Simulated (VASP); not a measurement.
# HgPbSe2: structure and properties in VASP, part 3 of 7

Aim: relax HgPbSe2, then compute properties on the relaxed cell. The cell is invented: it takes the structure of a Materials Project entry for CdHgSe2 (space group 115 there), with some of its atoms replaced by other elements, volume scaled by an estimate. It may not be a known or stable phase.

VASP 6.6.1, plane waves and PAW; the level of theory is named at each step.

So far, gap on the k-mesh (eV): step 2 (rough relaxation of the start cell) 0.860; step 3 (relaxing cell and atoms (MS2)) 0.429.

### 4. Single point with fields (MS2)

Level of this step: MS2; plane waves and PAW (Pb_d, Hg, Se); invented cell (VASP).

The relaxed cell gets a fresh self-consistent run, on a basis set for its own volume, to fix the density and to check the remaining stress.

INCAR

```
SYSTEM = HgPbSe2
PREC = Accurate
ENCUT = 400
EDIFF = 1E-06
NELM = 100
ISMEAR = 0
SIGMA = 0.05
LREAL = .FALSE.
ALGO = Normal
METAGGA = MS2
LASPH = .TRUE.
NBANDS = 25
LORBIT = 11
LWAVE = .FALSE.
LCHARG = .TRUE.
ISIF = 2
LELF = .TRUE.
LVHAR = .TRUE.
```

POSCAR

```
HgPbSe2
1.0
    4.5550684959      0.0000000000      0.0000000000
    0.0000000000      4.5550684959      0.0000000000
    0.0000000000      0.0000000000      6.5951362489
Pb Hg Se
1 1 2
Direct
    0.5000000000      0.5000000000      0.5000000000
    0.0000000000      0.0000000000      0.0000000000
    0.5000000000      0.0000000000      0.2163099030
    0.0000000000      0.5000000000      0.7836900970
```

KPOINTS

```
Automatic mesh
0
Gamma
5 5 4
0 0 0
```

PAW data sets: Pb_d, Hg and Se (PBE family, release 64).

Started as:

```console
$ mpirun -np 2 vasp_std
```

What it wrote:

```text
[banner, memory and clock lines left out]
running    2 mpi-ranks, on    1 nodes
 distrk:  each k-point on    2 cores,    1 groups
 distr:  one band on    1 cores,    2 groups

 POSCAR found type information on POSCAR PbHgSe
 POSCAR found :  3 types and       4 ions
 [... a notice as in an earlier step ...]

 LDA part: xc-table for (None), standard interpolation
|                                                                             |
|           W    W    AA    RRRRR   N    N  II  N    N   GGGG   !!!           |
|           W    W   A  A   R    R  NN   N  II  NN   N  G    G  !!!           |
|           W    W  A    A  R    R  N N  N  II  N N  N  G       !!!           |
|           W WW W  AAAAAA  RRRRR   N  N N  II  N  N N  G  GGG   !            |
|           WW  WW  A    A  R   R   N   NN  II  N   NN  G    G                |
|           W    W  A    A  R    R  N    N  II  N    N   GGGG   !!!           |
|                                                                             |
|     The number of bands has been changed from the values supplied in        |
|     The orbitals not found in the WAVECAR file will be initialized with     |
|     random numbers, which is usually adequate. For correlated               |
|     calculations, however, you should redo the groundstate calculation.     |
|     I found NBANDS = 25. Now, NBANDS = 26.                                  |
|                                                                             |

 POSCAR, INCAR and KPOINTS ok, starting setup
 FFT: planning ... GRIDC
 FFT: planning ... GRID_SOFT
 FFT: planning ... GRID
 WAVECAR not read
 entering main loop
       N       E                     dE             d eps       ncg     rms          rms(c)
DAV:   1     0.314370128736E+03    0.31437E+03   -0.14154E+04   936   0.107E+03
DAV:   2     0.233875474299E+02   -0.29098E+03   -0.28098E+03  1004   0.312E+02
DAV:   3    -0.169402992698E+01   -0.25082E+02   -0.24729E+02  1192   0.103E+02
DAV:   4    -0.238382700714E+01   -0.68980E+00   -0.68830E+00  1056   0.200E+01
DAV:   5    -0.240434381637E+01   -0.20517E-01   -0.20507E-01  1270   0.337E+00    0.172E+01
DAV:   6     0.254281511728E+02    0.27832E+02   -0.55605E+01   978   0.108E+02    0.121E+01
DAV:   7     0.256724815469E+02    0.24433E+00   -0.20498E+00  1006   0.148E+01    0.465E+00
DAV:   8     0.257670106429E+02    0.94529E-01   -0.39863E-01  1108   0.700E+00    0.149E+00
DAV:   9     0.257711109378E+02    0.41003E-02   -0.61439E-02  1060   0.224E+00    0.508E-01
DAV:  10     0.257685014868E+02   -0.26095E-02   -0.90885E-03  1036   0.790E-01    0.195E-01
DAV:  11     0.257684724573E+02   -0.29029E-04   -0.14149E-03  1036   0.336E-01    0.606E-02
DAV:  12     0.257683414744E+02   -0.13098E-03   -0.20866E-04  1032   0.116E-01    0.253E-02
DAV:  13     0.257683136373E+02   -0.27837E-04   -0.58357E-05  1018   0.530E-02    0.132E-02
DAV:  14     0.257683124599E+02   -0.11774E-05   -0.14534E-05  1164   0.428E-02    0.407E-03
DAV:  15     0.257683098958E+02   -0.25641E-05   -0.10430E-06   708   0.623E-03    0.185E-03
DAV:  16     0.257683100664E+02    0.17055E-06   -0.83724E-08   506   0.263E-03
   1 F= 0.25768310E+02 E0= 0.25768310E+02  d E =-.134092E-10
```

Wall time 52 s (2 MPI ranks of AMD EPYC 9R45, shared host); peak memory 0.33 GiB.

From OUTCAR (step 4):

```text
  LATTYP: Found a simple tetragonal cell.
 ALAT       =     4.5550684959
 C/A-ratio  =     1.4478676347

The static configuration has the point symmetry D_2d.

 Found     18 irreducible k-points:

   k-points           NKPTS =     18   k-points in BZ     NKDIM =     18   number of bands    NBANDS=     26

   dimension x,y,z NGX =    30 NGY =   30 NGZ =   48
   dimension x,y,z NGXF=    60 NGYF=   60 NGZF=   96

   ENCUT  =  400.0 eV  29.40 Ry    5.42 a.u.   7.43  7.43 10.75*2*pi/ulx,y,z

   NELECT =      38.0000    total number of electrons

 E-fermi :   2.1697

 k-point     1 :       0.0000    0.0000    0.0000
  band No.  band energies     occupation
    ...
     15      -0.7213      2.00000
     16      -0.7213      2.00000
     17       0.8464      2.00000
     18       1.0782      2.00000
     19       1.0782      2.00000
     20       3.2368      0.00000
     21       3.5996      0.00000
     22       4.9208      0.00000
     23       4.9208      0.00000
     24       5.8849      0.00000
    ...

 k-point     2 :       0.2000    0.0000    0.0000
  band No.  band energies     occupation
    ...
     15      -1.1900      2.00000
     16      -0.5288      2.00000
     17       0.4685      2.00000
     18       0.9734      2.00000
     19       1.2771      2.00000
     20       3.5228      0.00000
     21       4.0931      0.00000
     22       4.9662      0.00000
     23       5.0456      0.00000
     24       6.4921      0.00000
    ...

  Total       -0.0173968     -0.0173968      0.0011464      0.0000000      0.0000000     -0.0000000
  in kB       -0.2036884     -0.2036884      0.0134228      0.0000000      0.0000000     -0.0000000
  external PRESSURE =      -0.1313180 kB  Pullay stress =       0.0000000 kB

  energy-cutoff  :      400.00
  volume of cell :      136.84
      direct lattice vectors                 reciprocal lattice vectors
     4.555068496  0.000000000  0.000000000     0.219535667  0.000000000  0.000000000
     0.000000000  4.555068496  0.000000000     0.000000000  0.219535667  0.000000000
     0.000000000  0.000000000  6.595136249     0.000000000  0.000000000  0.151626890

 POSITION                                       TOTAL-FORCE (eV/Angst)
 -----------------------------------------------------------------------------------
      2.27753      2.27753      3.29757        -0.000000      0.000000      0.000000
      0.00000      0.00000      0.00000        -0.000000      0.000000      0.000000
      2.27753      0.00000      1.42659        -0.000000      0.000000      0.001974
      0.00000      2.27753      5.16854         0.000000      0.000000     -0.001974
 -----------------------------------------------------------------------------------
    total drift:                                0.000000      0.000000     -0.000000

  FREE ENERGIE OF THE ION-ELECTRON SYSTEM (eV)
  ---------------------------------------------------
  free  energy   TOTEN  =        25.7683100664 eV

  energy  without entropy=       25.7683100664  energy(sigma->0) =       25.76831007

 total charge
# of ion       s       p       d       tot
------------------------------------------
    1        1.574   0.579   9.816  11.969
    2        0.693   0.360   9.376  10.429
    3        1.468   2.341   0.021   3.830
    4        1.468   2.341   0.021   3.830
--------------------------------------------------
tot          5.203   5.621  19.235  30.059

[... 2 parts as in an earlier step ...]

[... 6 further parts left out ...]
```

This step gave:

```
SCF cycles                     : 16
bands                          : 26
Fermi energy                   : 2.170 eV
pressure                       : -0.01313 GPa
gap on the k-mesh              : 0.4292 eV
least direct gap on the k-mesh : 0.8783 eV
```

Valence electrons inside each PAW sphere by angular momentum. Sphere charges, by row:

```csv
atom,s (e),p (e),d (e),tot (e)
Pb1,1.574,0.579,9.816,11.97
Hg2,0.693,0.36,9.376,10.43
Se3,1.468,2.341,0.021,3.83
Se4,1.468,2.341,0.021,3.83
```

Valence density in the ac plane at fractional y = 0.000, with atoms of Hg and Se within 0.2 Å of it. It is the smooth field of the valence electrons, not physical close to the nuclei.

Values in e/Å³, 20 rows by 14 columns, each cell a mean:
```
 4.6  3.4  1.8  0.5  0.2  0.1  0.1  0.1  0.1  0.1  0.3  0.9  2.4  4.0
 2.7  2.1  1.0  0.3  0.1  0.1  0.0  0.0  0.0  0.1  0.2  0.5  1.4  2.4
 1.0  0.8  0.4  0.2  0.1  0.0  0.0  0.0  0.0  0.0  0.1  0.2  0.5  0.9
 0.2  0.2  0.1  0.1  0.0  0.0  0.0  0.0  0.0  0.0  0.0  0.1  0.2  0.2
 0.1  0.1  0.1  0.0  0.0  0.0  0.0  0.0  0.0  0.0  0.0  0.0  0.1  0.1
 0.0  0.0  0.0  0.0  0.0  0.0  0.0  0.0  0.0  0.0  0.0  0.0  0.0  0.0
 0.0  0.0  0.0  0.0  0.0  0.0  0.0  0.0  0.0  0.0  0.0  0.0  0.0  0.0
 0.0  0.0  0.0  0.0  0.0  0.0  0.0  0.0  0.0  0.0  0.0  0.0  0.0  0.0
 0.0  0.0  0.0  0.0  0.0  0.0  0.0  0.0  0.0  0.0  0.0  0.0  0.0  0.0
 0.0  0.0  0.0  0.0  0.0  0.0  0.0  0.0  0.0  0.0  0.0  0.0  0.0  0.0
 0.0  0.0  0.0  0.0  0.0  0.1  0.1  0.1  0.1  0.1  0.0  0.0  0.0  0.0
 0.0  0.0  0.0  0.0  0.1  0.2  0.2  0.3  0.2  0.1  0.1  0.0  0.0  0.0
 0.0  0.0  0.0  0.1  0.2  0.4  0.5  0.6  0.5  0.3  0.2  0.1  0.0  0.0
 0.0  0.0  0.1  0.2  0.4  0.6  0.8  0.8  0.8  0.5  0.3  0.1  0.1  0.0
 0.1  0.1  0.1  0.2  0.5  0.8  0.4  0.3  0.6  0.7  0.4  0.2  0.1  0.1
 0.2  0.2  0.2  0.3  0.6  0.8  0.2 -0.1  0.5  0.8  0.5  0.2  0.2  0.2
 0.6  0.4  0.3  0.4  0.6  0.8  0.6  0.4  0.7  0.8  0.5  0.3  0.4  0.5
 2.0  1.5  0.8  0.4  0.5  0.6  0.8  0.8  0.7  0.6  0.4  0.5  1.0  1.8
 3.9  3.0  1.5  0.5  0.3  0.4  0.4  0.5  0.4  0.3  0.4  0.8  2.1  3.4
 5.3  3.9  2.1  0.6  0.3  0.2  0.2  0.2  0.2  0.2  0.3  1.1  2.8  4.6
```
Columns run along a (4.6 Å), rows up along c (6.6 Å). Atoms in or near the plane, at fractional coordinates: Hg at (0.00, 0.00), Se at (0.50, 0.22).

Electrostatic potential energy in the ac plane at fractional y = 0.000, with atoms of Hg and Se within 0.2 Å of it. With pseudopotentials it is smooth inside the atoms' cores, unlike the true potential.

Values in eV, 20 rows by 14 columns, each cell a mean:
```
-25 -22 -15  -6   0   3   4   4   3   2  -1 -10 -18 -24
-20 -17 -11  -3   2   3   4   4   4   3   0  -6 -13 -18
-11  -9  -4   0   3   4   4   4   4   3   2  -1  -6 -10
 -2  -1   1   3   3   4   4   4   4   4   3   2   0  -1
  2   2   3   3   4   4   4   4   4   4   4   3   3   2
  4   4   4   4   4   4   4   4   4   4   4   4   4   4
  4   4   4   4   4   4   3   3   3   4   4   4   4   4
  4   4   4   4   4   3   3   3   3   3   4   4   4   4
  4   4   4   4   4   3   3   3   3   3   4   4   4   4
  4   4   4   4   4   3   3   3   3   3   4   4   4   4
  4   4   4   4   4   3   3   3   3   3   4   4   4   4
  4   4   4   4   3   2   1   1   1   2   3   4   4   4
  4   4   4   3   1  -3 -11 -13  -8  -1   2   3   4   4
  4   4   3   2  -4 -21 -37 -39 -33 -12  -1   3   4   4
  3   3   3   0 -12 -39 -39 -34 -42 -30  -5   1   3   3
  0   1   1  -1 -16 -42 -32 -20 -39 -35  -7   0   1   0
 -7  -5  -2  -2 -10 -37 -41 -38 -42 -27  -5  -1  -3  -6
-16 -14  -9  -3  -3 -15 -32 -35 -27  -8  -2  -5 -11 -15
-24 -21 -14  -6  -1  -2  -5  -7  -4  -1  -2  -9 -17 -22
-27 -24 -17  -7   0   2   2   1   2   1  -2 -11 -20 -25
```
Columns run along a (4.6 Å; values clipped at the 3rd and 97th percentile), rows up along c (6.6 Å). Atoms in or near the plane, at fractional coordinates: Hg at (0.00, 0.00), Se at (0.50, 0.22).

ELF in the ac plane at fractional y = 0.000, with atoms of Hg and Se within 0.2 Å of it. It is the smooth field of the valence electrons, not physical close to the nuclei.

Values, 20 rows by 14 columns, each cell a mean:
```
0.01 0.07 0.29 0.35 0.24 0.19 0.23 0.24 0.21 0.20 0.27 0.37 0.20 0.03
0.15 0.25 0.38 0.34 0.23 0.13 0.09 0.08 0.09 0.17 0.27 0.38 0.34 0.20
0.35 0.37 0.35 0.28 0.20 0.08 0.03 0.02 0.05 0.12 0.23 0.32 0.37 0.37
0.27 0.26 0.24 0.19 0.11 0.04 0.01 0.01 0.02 0.06 0.14 0.21 0.25 0.27
0.17 0.16 0.13 0.09 0.05 0.02 0.01 0.01 0.01 0.03 0.06 0.11 0.14 0.16
0.07 0.07 0.05 0.03 0.02 0.01 0.01 0.00 0.01 0.01 0.02 0.04 0.06 0.07
0.03 0.02 0.02 0.01 0.01 0.01 0.01 0.01 0.01 0.01 0.01 0.01 0.02 0.03
0.01 0.01 0.01 0.01 0.01 0.01 0.02 0.02 0.02 0.01 0.01 0.01 0.01 0.01
0.01 0.01 0.01 0.01 0.02 0.03 0.04 0.05 0.04 0.03 0.02 0.01 0.01 0.01
0.01 0.01 0.01 0.04 0.07 0.12 0.15 0.16 0.14 0.10 0.06 0.03 0.01 0.01
0.01 0.01 0.04 0.12 0.22 0.33 0.41 0.42 0.38 0.29 0.18 0.08 0.03 0.01
0.01 0.03 0.10 0.28 0.47 0.63 0.72 0.74 0.69 0.57 0.40 0.20 0.07 0.02
0.02 0.06 0.19 0.45 0.66 0.79 0.84 0.84 0.82 0.75 0.60 0.34 0.13 0.04
0.05 0.10 0.26 0.56 0.75 0.82 0.82 0.82 0.83 0.80 0.70 0.44 0.18 0.07
0.12 0.15 0.29 0.63 0.78 0.79 0.66 0.60 0.72 0.80 0.75 0.49 0.22 0.13
0.23 0.21 0.27 0.60 0.80 0.78 0.56 0.45 0.67 0.81 0.76 0.44 0.23 0.21
0.34 0.30 0.25 0.48 0.78 0.83 0.71 0.65 0.77 0.83 0.70 0.33 0.26 0.32
0.24 0.30 0.30 0.31 0.61 0.82 0.83 0.82 0.84 0.77 0.49 0.27 0.31 0.27
0.04 0.11 0.28 0.28 0.38 0.66 0.78 0.79 0.75 0.56 0.31 0.31 0.21 0.07
0.13 0.03 0.23 0.32 0.26 0.39 0.55 0.59 0.50 0.32 0.26 0.33 0.13 0.01
```
Columns run along a (4.6 Å), rows up along c (6.6 Å). Atoms in or near the plane, at fractional coordinates: Hg at (0.00, 0.00), Se at (0.50, 0.22).

In this run the pressure is -0.01 GPa, small enough to go on.

(Continued in part 4 of 7.)

[Lines on the potential files, build, host, timing and source positions are cut from VASP's logs without a mark.]

[Logs are printed without paths, hosts, clocks, repeated set-up lines and the standing remarks that a program may print on its own settings, such as how far it seeks lower states.]

[Hosts, paths, dates, database ids (printed as entryN), source tags and the programs' standing remarks are cut or masked in the printed files.]

[A measured line is paired with the nearest computed mode of its activity, which favours agreement.]

[In band tables of VASP the shares of atoms and orbitals are scaled to a sum of 1 inside the atoms' spheres.]
